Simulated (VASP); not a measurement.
# Sr3BiP (Pm-3m) in VASP: single point with PBEsol

Aim: the single point of Sr3BiP with PBEsol.

Everything below comes from runs of VASP 6.6.1. Logs are shortened: lines on timing, memory, paths and dates and some standing lists are left out, and cuts for length are marked.

## (1) The cell of the first run

The structure is cubic, space group Pm-3m (No. 221). Conventional cell: a = 5.777 Å, b = 5.777 Å, c = 5.777 Å, α = 90.00°, β = 90.00°, γ = 90.00°. Sr (site symmetry 4/mmm) has 2 P at 2.89 Å within 3.8 Å. Within 5.4 Å of Bi (site symmetry m-3m) lie 12 Sr at 4.08 Å and 8 P at 5.00 Å. Within 3.8 Å of P (site symmetry m-3m) lie 6 Sr at 2.89 Å.

## (2) Single point, PBEsol

INCAR reads:

```
SYSTEM = Sr3BiP
PREC     = Accurate       ! precision mode
ENCUT    = 520            ! plane-wave cutoff, eV
EDIFF    = 1E-7           ! SCF threshold, eV
ISMEAR   = 1              ! smearing method
SIGMA    = 0.05           ! smearing width, eV
LREAL    = .False.        ! projectors in reciprocal space
LASPH    = .True.         ! aspherical terms in the spheres
NELM     = 100            ! most SCF steps
ALGO     = Normal         ! electronic algorithm
ISIF     = 2              ! what is computed and relaxed
LWAVE    = .False.        ! write WAVECAR
LCHARG   = .False.        ! write CHGCAR
GGA      = PS             ! functional
NBANDS   = 33             ! bands
```

KPOINTS reads:

```
Automatic mesh
0
Gamma
  4 4 4
  0 0 0
```

POSCAR reads:

```
Sr3BiP
1.0
    5.7767490000      0.0000000000      0.0000000000
    0.0000000000      5.7767490000      0.0000000000
    0.0000000000      0.0000000000      5.7767490000
Sr Bi P
3 1 1
Direct
    0.0000000000      0.5000000000      0.5000000000
    0.5000000000      0.0000000000      0.5000000000
    0.5000000000      0.5000000000      0.0000000000
    0.0000000000      0.0000000000      0.0000000000
    0.5000000000      0.5000000000      0.5000000000
```

Potentials or basis: VASP PAW PBE potentials, release 64 (Sr_sv, Bi_d, P).

Run with:

```console
$ cat potpaw_PBE.64/Sr_sv/POTCAR potpaw_PBE.64/Bi_d/POTCAR potpaw_PBE.64/P/POTCAR > POTCAR
$ mpirun -np 1 vasp_std > vasp.out
```

OUTCAR:

```text
SYSTEM = Sr3BiP
   PREC = Accurate
   ENCUT = 520
   EDIFF = 1E-7
   ISMEAR = 1
   LREAL = .False.
   LASPH = .True.
   NELM = 100
   ISIF = 2
   GGA = PS

 ion  position               nearest neighbor table
   1  0.000  0.500  0.500-   5 2.89   5 2.89   4 4.08   2 4.08   3 4.08   4 4.08   2 4.08   4 4.08
                             4 4.08   2 4.08   3 4.08   3 4.08   3 4.08   2 4.08
   2  0.500  0.000  0.500-   5 2.89   5 2.89   4 4.08   1 4.08   3 4.08   4 4.08   1 4.08   3 4.08
                             3 4.08   3 4.08   1 4.08   4 4.08   4 4.08   1 4.08
   3  0.500  0.500  0.000-   5 2.89   5 2.89   4 4.08   1 4.08   1 4.08   2 4.08   2 4.08   2 4.08
                             4 4.08   2 4.08   1 4.08   4 4.08   1 4.08   4 4.08
   4  0.000  0.000  0.000-   1 4.08   2 4.08   3 4.08   1 4.08   2 4.08   1 4.08   3 4.08   1 4.08
                             2 4.08   3 4.08   2 4.08   3 4.08
   5  0.500  0.500  0.500-   1 2.89   2 2.89   3 2.89   3 2.89   2 2.89   1 2.89

  LATTYP: Found a simple cubic cell.
 ALAT       =     5.7767490000

  Lattice vectors:

 A1 = (   5.7767490000,   0.0000000000,   0.0000000000)
 A2 = (   0.0000000000,   5.7767490000,   0.0000000000)
 A3 = (   0.0000000000,   0.0000000000,   5.7767490000)

Analysis of symmetry for initial positions (statically):
=====================================================================
 Subroutine PRICEL returns:
 Original cell was already a primitive cell.

 Routine SETGRP: Setting up the symmetry group for a
 simple cubic supercell.

 Subroutine GETGRP returns: Found 48 space group operations
 (whereof 48 operations were pure point group operations)
 out of a pool of 48 trial point group operations.

The static configuration has the point symmetry O_h .

Analysis of symmetry for dynamics (positions and initial velocities):
=====================================================================
 Subroutine PRICEL returns:
 Original cell was already a primitive cell.

 Routine SETGRP: Setting up the symmetry group for a
 simple cubic supercell.

 Subroutine GETGRP returns: Found 48 space group operations
 (whereof 48 operations were pure point group operations)
 out of a pool of 48 trial point group operations.

The dynamic configuration has the point symmetry O_h .

 Subroutine INISYM returns: Found 48 space group operations
 (whereof 48 operations are pure point group operations),
 and found     1 'primitive' translations

----------------------------------------------------------------------------------------

                                     Primitive cell

  volume of cell :     192.7749

  direct lattice vectors                    reciprocal lattice vectors
     5.776749000  0.000000000  0.000000000     0.173107746  0.000000000  0.000000000
     0.000000000  5.776749000  0.000000000     0.000000000  0.173107746  0.000000000
     0.000000000  0.000000000  5.776749000     0.000000000  0.000000000  0.173107746

  length of vectors
     5.776749000  5.776749000  5.776749000     0.173107746  0.173107746  0.173107746

  position of ions in fractional coordinates (direct lattice)
     0.000000000  0.500000000  0.500000000
     0.500000000  0.000000000  0.500000000
     0.500000000  0.500000000  0.000000000
     0.000000000  0.000000000  0.000000000
     0.500000000  0.500000000  0.500000000

  ion indices of the primitive-cell ions
   primitive index   ion index
                 1           1
                 2           2
                 3           3
                 4           4
                 5           5

----------------------------------------------------------------------------------------

 KPOINTS: Automatic mesh

Automatic generation of k-mesh.
 Grid dimensions read from file:
 generate k-points for:    4    4    4

 Generating k-lattice:

  Cartesian coordinates                     Fractional coordinates (reciprocal lattice)
     0.043276937  0.000000000  0.000000000     0.250000000  0.000000000  0.000000000
     0.000000000  0.043276937  0.000000000     0.000000000  0.250000000  0.000000000
     0.000000000  0.000000000  0.043276937     0.000000000  0.000000000  0.250000000

  Length of vectors
     0.043276937  0.043276937  0.043276937

  Shift w.r.t. Gamma in fractional coordinates (k-lattice)
     0.000000000  0.000000000  0.000000000

 Subroutine IBZKPT returns following result:
 ===========================================

 Found     10 irreducible k-points:

 Following reciprocal coordinates:
            Coordinates               Weight
  0.000000  0.000000  0.000000      1.000000
  0.250000  0.000000  0.000000      6.000000
  0.500000  0.000000  0.000000      3.000000
  0.250000  0.250000  0.000000     12.000000
  0.500000  0.250000  0.000000     12.000000
  0.500000  0.500000  0.000000      3.000000
  0.250000  0.250000  0.250000      8.000000
  0.500000  0.250000  0.250000     12.000000
  0.500000  0.500000  0.250000      6.000000
  0.500000  0.500000  0.500000      1.000000
   k-points           NKPTS =     10   k-points in BZ     NKDIM =     10   number of bands    NBANDS=     33
   number of dos      NEDOS =    301   number of ions     NIONS =      5
   total plane-waves  NPLWV = 110592
   dimension x,y,z NGX =    48 NGY =   48 NGZ =   48
   dimension x,y,z NGXF=    96 NGYF=   96 NGZF=   96
   ions per type =               3   1   1
   NGX,Y,Z   is equivalent  to a cutoff of  13.81, 13.81, 13.81 a.u.
   NGXF,Y,Z  is equivalent  to a cutoff of  27.63, 27.63, 27.63 a.u.
 SYSTEM =  Sr3BiP
   PREC   = accura    normal or accurate (medium, high low for compatibility)
   ISTART =      0    job   : 0-new  1-cont  2-samecut
   ICHARG =      2    charge: 1-file 2-atom 10-const
   ISPIN  =      1    spin polarized calculation?
   LNONCOLLINEAR =      F non collinear calculations
   LSORBIT =      F    spin-orbit coupling
   LASPH  =      T    aspherical Exc in radial PAW
   ENCUT  =  520.0 eV  38.22 Ry    6.18 a.u.  10.74 10.74 10.74*2*pi/ulx,y,z
   NELM   =    100;   NELMIN=  2; NELMDL= -5     # of ELM steps
   EDIFF  = 0.1E-06   stopping-criterion for ELM
   LREAL  =      F    real-space projection
   EDIFFG = 0.1E-05   stopping-criterion for IOM
   NSW    =      0    number of steps for IOM
   IBRION =     -1    ionic relax: 0-MD 1-quasi-New 2-CG
   NFREE  =      0    steps in history (QN), initial steepest desc. (CG)
   ISIF   =      2    stress and relaxation
   ISYM   =      2    0-nonsym 1-usesym 2-fastsym
   POTIM  = 0.5000    time-step for ionic-motion
   TEBEG  =    0.0;   TEEND  =   0.0 temperature during run
   PSTRESS=    0.0 pullay stress
   NELECT =      50.0000    total number of electrons
   NUPDOWN=      -1.0000    fix difference up-down
   EMIN   =  10.00;   EMAX   =-10.00  energy-range for DOS
   EFERMI =   0.00;   METHOD = LEGACY
   ISMEAR =     1;   SIGMA  =   0.05  broadening in eV -4-tet -1-fermi 0-gaus
   EFERMI_NEDOS =   21; number of points for ismear=-14 and -15
   IALGO  =     38    algorithm
   IMIX   =      4    mixing-type and parameters
     AMIX     =   0.40;   BMIX     =  1.00
     AMIX_MAG =   1.60;   BMIX_MAG =  1.00
  volume/ion in A,a.u.               =      38.55       260.18
  Fermi-wavevector in a.u.,A,eV,Ry     =   1.044034  1.972938 14.830447  1.090007
  Thomas-Fermi vector in A             =   2.178769
   LORBIT       =      0    0 simple, 1 ext, 2 COOP (PROOUT), +10 PAW based schemes
   GGA     = PS    functional components
   LHFCALC =     F    Hartree Fock is set to
   AEXX    =    0.0000 exact exchange contribution
   IVDW    =     0    specifies the selected vdW correction
   LEPSILON=     F    determine dielectric tensor
   LRPA    =     F    only Hartree local field effects (RPA)
 non-spin polarized calculation
 Methfessel and Paxton  Order N= 1 SIGMA  =   0.05
  energy-cutoff  :      520.00
  volume of cell :      192.77
 maximum number of plane-waves:      5232
 NGX is ok and might be reduce to    48
   NGX = 21   NGY = 21   NGZ = 21

 number of electron      50.0000004 magnetization

 Free energy of the ion-electron system (eV)
  ---------------------------------------------------
  ext. energy  EPLUGINS =         0.00000000
  ---------------------------------------------------
  free energy    TOTEN  =       -20.15654928 eV

  energy without entropy =      -20.15596590  energy(sigma->0) =      -20.15635482

 E-fermi :   2.6272     XC(G=0):  -8.3710

 val. band max:        2.6171284922   @ k =   0.0000   0.0000   0.0000
 cond. band min:       3.2224730012   @ k =   0.0000   0.0000   0.0000
 fundamental gap:      0.6053445090
 Fermi energy:         2.6271985651

 k-point     1 :       0.0000    0.0000    0.0000
  band No.  band energies     occupation
      1     -32.9588      2.00000
      2     -32.9300      2.00000
      3     -32.9300      2.00000
      4     -18.9594      2.00000
      5     -18.9594      2.00000
      6     -18.9594      2.00000
[... 25 lines left out ...]
     32       6.4802      0.00000
     33       6.4945      0.00000

 k-point     2 :       0.2500    0.0000    0.0000
  band No.  band energies     occupation
      1     -32.9551      2.00000
      2     -32.9336      2.00000
      3     -32.9300      2.00000
      4     -18.9596      2.00000
      5     -18.9596      2.00000
      6     -18.9594      2.00000
[... 25 lines left out ...]
     32       6.0627      0.00000
     33       6.7859      0.00000
[... 250 lines left out ...]
     32       5.8986      0.00000
     33       6.4447      0.00000

 k-point    10 :       0.5000    0.5000    0.5000
  band No.  band energies     occupation
      1     -32.9393      2.00000
      2     -32.9393      2.00000
      3     -32.9393      2.00000
      4     -18.9595      2.00000
      5     -18.9595      2.00000
      6     -18.9595      2.00000
[... 25 lines left out ...]
     32       5.6420      0.00000
     33       7.0325      0.00000

------------------------ aborting loop because EDIFF is reached ----------------------------------------

  FORCE on cell =-STRESS in cart. coord.  units (eV):
  Direction    XX          YY          ZZ          XY          YZ          ZX
  --------------------------------------------------------------------------------------
  -------------------------------------------------------------------------------------
  Total       -1.4841358     -1.4841358     -1.4841358      0.0000000      0.0000000      0.0000000
  in kB      -12.3348457    -12.3348457    -12.3348457      0.0000000      0.0000000      0.0000000
  external PRESSURE =     -12.3348457 kB  Pullay stress =       0.0000000 kB

 VOLUME and BASIS-vectors are now :
 -----------------------------------------------------------------------------
  energy-cutoff  :      520.00
  volume of cell :      192.77
      direct lattice vectors                 reciprocal lattice vectors
     5.776749000  0.000000000  0.000000000     0.173107746  0.000000000  0.000000000
     0.000000000  5.776749000  0.000000000     0.000000000  0.173107746  0.000000000
     0.000000000  0.000000000  5.776749000     0.000000000  0.000000000  0.173107746

 POSITION                                       TOTAL-FORCE (eV/Angst)
 -----------------------------------------------------------------------------------
      0.00000      2.88837      2.88837         0.000000      0.000000      0.000000
      2.88837      0.00000      2.88837         0.000000      0.000000      0.000000
      2.88837      2.88837      0.00000         0.000000      0.000000      0.000000
      0.00000      0.00000      0.00000         0.000000      0.000000      0.000000
      2.88837      2.88837      2.88837         0.000000      0.000000      0.000000
 -----------------------------------------------------------------------------------
    total drift:                                0.000000      0.000000     -0.000000

  FREE ENERGIE OF THE ION-ELECTRON SYSTEM (eV)
  ---------------------------------------------------
  free  energy   TOTEN  =       -20.1565492763 eV

  energy  without entropy=      -20.1559659032  energy(sigma->0) =      -20.15635482
```

Run time: 53 s. Hardware: 1 thread of Intel Xeon Platinum 8488C (Sapphire Rapids), shared host; peak memory 0.35 GiB.

Results:

```yaml
Free_energy: -20.1565 eV
Pressure: -1.2 GPa
Band_gap_on_the_k_mesh: zero (filled and empty bands touch)
```

Caveat: the PAW data sets were made with another functional, which shifts forces and pressure a little; spin-orbit coupling is left out, which moves the levels of the heavy elements.

The gap in the log of VASP goes by the Fermi energy; the results here count the filled bands.